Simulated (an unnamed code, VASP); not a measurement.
# InSe: VASP beside the unnamed code, part 2 of 3

One calculation is typed for both programs; each brings its own data sets. How far apart do they land? The cell is taken from a series of runs on this material, whose earlier steps may have relaxed, scaled, displaced or heated it; both programs get it as it stands.

VASP 6.6.1 and the unnamed code.

So far: Starting point; VASP: zone-centre phonons, PBEsol.

## 2. VASP: zone-centre phonons, PBEsol (continued)

Level of this step: PBEsol; plane waves and PAW (In_d, Se) (VASP).

OUTCAR, selected parts (step 2):

```text
ion  position               nearest neighbor table
   1  0.886  0.886  0.029-   3 2.67   4 2.70   4 2.70   2 2.79   2 3.73   2 3.73
   2  0.114  0.114  0.971-   4 2.67   3 2.70   3 2.70   1 2.79   1 3.73   1 3.73
   3  0.655  0.655  0.637-   1 2.67   2 2.70   2 2.70
   4  0.345  0.345  0.363-   2 2.67   1 2.70   1 2.70

  LATTYP: Found a base centered monoclinic cell.
 ALAT       =    11.7492045600
 B/A-ratio  =     0.3498635880
 C/A-ratio  =     0.3884191233
 COS(beta)  =    -0.3525736652

 Subroutine GETGRP returns: Found  4 space group operations
 (whereof  4 operations were pure point group operations)

The static configuration has the point symmetry C_2h.

 Found    227 irreducible k-points:

   k-points           NKPTS =    227   k-points in BZ     NKDIM =    227   number of bands    NBANDS=     25

   dimension x,y,z NGX =    48 NGY =   48 NGZ =   36
   dimension x,y,z NGXF=    96 NGYF=   96 NGZF=   72

   ENCUT  =  500.0 eV  36.75 Ry    6.06 a.u.  11.35 11.35  8.32*2*pi/ulx,y,z

   NELECT =      38.0000    total number of electrons

 k-points in reciprocal lattice and weights: Automatic mesh
   0.00000000  0.00000000  0.00000000       0.001
   0.10000000  0.00000000  0.00000000       0.005
   0.20000000  0.00000000  0.00000000       0.005
   0.30000000  0.00000000  0.00000000       0.005
   0.40000000  0.00000000  0.00000000       0.005
   0.50000000  0.00000000  0.00000000       0.003
   0.10000000  0.10000000  0.00000000       0.003
   0.20000000  0.10000000 -0.00000000       0.005
   0.30000000  0.10000000  0.00000000       0.005
[...]
-0.40000000  0.40000000  0.50000000       0.003
   0.50000000  0.50000000  0.50000000       0.001

 average (electrostatic) potential at core
       1 -95.8512       2 -95.8512       3 -52.8598       4 -52.8598

  Total        0.0406530      0.0525461      0.0435382      0.0000000      0.0000000      0.0044129
  in kB        0.6315862      0.8163586      0.6764118      0.0000000      0.0000000      0.0685590
  external PRESSURE =       0.7081189 kB  Pullay stress =       0.0000000 kB

  energy-cutoff  :      500.00
  volume of cell :      103.13
      direct lattice vectors                 reciprocal lattice vectors
     5.874599811 -2.055309432 -0.005385785     0.085141508 -0.243272372  0.031989505
     5.874599811  2.055309432 -0.005385785     0.085141508  0.243272372  0.031989505
    -1.605094838  0.000000000  4.272032203     0.000214677  0.000000000  0.234161291

 POSITION                                       TOTAL-FORCE (eV/Angst)
 -----------------------------------------------------------------------------------
     10.36080      0.00000      0.11461         0.017578      0.000000     -0.004342
     -0.21669      0.00000      4.14665        -0.017578      0.000000      0.004342
      6.66915      0.00000      2.71607         0.001262      0.000000     -0.015308
      3.47495      0.00000      1.54520        -0.001262      0.000000      0.015308
 -----------------------------------------------------------------------------------
    total drift:                               -0.000000     -0.000000      0.000000

 Eigenvectors and eigenvalues of the dynamical matrix
 ----------------------------------------------------

   1 f  =    6.370445 THz    40.026689 2PiTHz  212.495183 cm-1    26.346033 meV
             X         Y         Z           dx          dy          dz
     10.360799  0.000000  0.114614     0.589957   -0.000000   -0.016924
     -0.216694  0.000000  4.146647    -0.589957    0.000000    0.016924
      6.669152  0.000000  2.716066    -0.113265   -0.000000   -0.372606
      3.474953  0.000000  1.545195     0.113265    0.000000    0.372606

   2 f  =    4.947252 THz    31.084500 2PiTHz  165.022559 cm-1    20.460181 meV
             X         Y         Z           dx          dy          dz
     10.360799  0.000000  0.114614     0.142539   -0.000000    0.428585
     -0.216694  0.000000  4.146647     0.142539    0.000000    0.428585
      6.669152  0.000000  2.716066    -0.172759   -0.000000   -0.515900
      3.474953  0.000000  1.545195    -0.172759    0.000000   -0.515900

   3 f  =    4.912814 THz    30.868121 2PiTHz  163.873837 cm-1    20.317757 meV
             X         Y         Z           dx          dy          dz
     10.360799  0.000000  0.114614    -0.108656   -0.000000    0.330886
     -0.216694  0.000000  4.146647     0.108656    0.000000   -0.330886
      6.669152  0.000000  2.716066    -0.615393   -0.000000    0.000002
      3.474953  0.000000  1.545195     0.615393    0.000000   -0.000002

   4 f  =    4.910181 THz    30.851574 2PiTHz  163.785994 cm-1    20.306866 meV
             X         Y         Z           dx          dy          dz
     10.360799  0.000000  0.114614     0.000000   -0.312343   -0.000000
     -0.216694  0.000000  4.146647    -0.000000    0.312343    0.000000
      6.669152  0.000000  2.716066     0.000000   -0.634383    0.000000
      3.474953  0.000000  1.545195    -0.000000    0.634383    0.000000

   5 f  =    4.258425 THz    26.756476 2PiTHz  142.045784 cm-1    17.611425 meV
             X         Y         Z           dx          dy          dz
     10.360799  0.000000  0.114614    -0.000000   -0.450981    0.000000
     -0.216694  0.000000  4.146647    -0.000000   -0.450981   -0.000000
      6.669152  0.000000  2.716066     0.000000    0.544625    0.000000
      3.474953  0.000000  1.545195     0.000000    0.544625   -0.000000

   6 f  =    4.098901 THz    25.754153 2PiTHz  136.724614 cm-1    16.951684 meV
             X         Y         Z           dx          dy          dz
     10.360799  0.000000  0.114614    -0.427202    0.000000    0.143498
     -0.216694  0.000000  4.146647    -0.427202    0.000000    0.143498
      6.669152  0.000000  2.716066     0.517045   -0.000000   -0.171963
      3.474953  0.000000  1.545195     0.517045   -0.000000   -0.171963

   7 f  =    4.035859 THz    25.358049 2PiTHz  134.621763 cm-1    16.690964 meV
             X         Y         Z           dx          dy          dz
     10.360799  0.000000  0.114614    -0.373520   -0.000000   -0.081441
     -0.216694  0.000000  4.146647     0.373520   -0.000000    0.081441
      6.669152  0.000000  2.716066     0.022159    0.000000   -0.594440
      3.474953  0.000000  1.545195    -0.022159    0.000000    0.594440

   8 f  =    1.800236 THz    11.311215 2PiTHz   60.049399 cm-1     7.445173 meV
             X         Y         Z           dx          dy          dz
     10.360799  0.000000  0.114614     0.000000    0.634383   -0.000000
     -0.216694  0.000000  4.146647     0.000000   -0.634383    0.000000
      6.669152  0.000000  2.716066     0.000000   -0.312343   -0.000000
      3.474953  0.000000  1.545195     0.000000    0.312343   -0.000000

   9 f  =    1.572100 THz     9.877797 2PiTHz   52.439619 cm-1     6.501681 meV
             X         Y         Z           dx          dy          dz
     10.360799  0.000000  0.114614     0.025054    0.000000    0.619351
     -0.216694  0.000000  4.146647    -0.025054    0.000000   -0.619351
      6.669152  0.000000  2.716066     0.328590    0.000000   -0.088348
      3.474953  0.000000  1.545195    -0.328590    0.000000    0.088348

  10 f/i=    0.003053 THz     0.019185 2PiTHz    0.101848 cm-1     0.012628 meV
             X         Y         Z           dx          dy          dz
     10.360799  0.000000  0.114614    -0.000000   -0.544625    0.000000
     -0.216694  0.000000  4.146647    -0.000000   -0.544625    0.000000
      6.669152  0.000000  2.716066    -0.000000   -0.450981    0.000000
      3.474953  0.000000  1.545195    -0.000000   -0.450981    0.000000

  11 f/i=    0.005381 THz     0.033812 2PiTHz    0.179504 cm-1     0.022256 meV
             X         Y         Z           dx          dy          dz
     10.360799  0.000000  0.114614    -0.173520    0.000000    0.515397
     -0.216694  0.000000  4.146647    -0.173520    0.000000    0.515397
      6.669152  0.000000  2.716066    -0.143922    0.000000    0.428420
      3.474953  0.000000  1.545195    -0.143922    0.000000    0.428420

  12 f/i=    0.008248 THz     0.051822 2PiTHz    0.275116 cm-1     0.034110 meV
             X         Y         Z           dx          dy          dz
     10.360799  0.000000  0.114614    -0.516790    0.000000   -0.173464
     -0.216694  0.000000  4.146647    -0.516790    0.000000   -0.173464
      6.669152  0.000000  2.716066    -0.426738    0.000000   -0.143989
      3.474953  0.000000  1.545195    -0.426738    0.000000   -0.143989

 ELASTIC MODULI CONTR FROM IONIC RELAXATION (kBar)
 Direction    XX          YY          ZZ          XY          YZ          ZX
 --------------------------------------------------------------------------------
 XX        -220.9056     12.8958    -79.9406     -0.0000     -0.0000   -105.3789
 YY          12.8958   -272.9180   -291.1716      0.0000     -0.0000     42.7550
 ZZ         -79.9406   -291.1716   -470.9483      0.0000      0.0000    -81.2671
 XY          -0.0000      0.0000      0.0000   -107.9274    126.1649     -0.0000
 YZ          -0.0000     -0.0000      0.0000    126.1649   -260.2495     -0.0000
 ZX        -105.3789     42.7550    -81.2671     -0.0000     -0.0000   -195.5175
 --------------------------------------------------------------------------------
```

(Continued in part 3 of 3.)

[Lines on the potential files, build, host, timing and source positions are cut from VASP's logs without a mark.]

[Logs are printed without paths, hosts, clocks, repeated set-up lines and the standing remarks that a program may print on its own settings, such as how far it seeks lower states.]

[Hosts, paths, dates, database ids (printed as entryN), source tags and the programs' standing remarks are cut or masked in the printed files.]

[VASP runs that did not converge can be left out without a line of their own.]
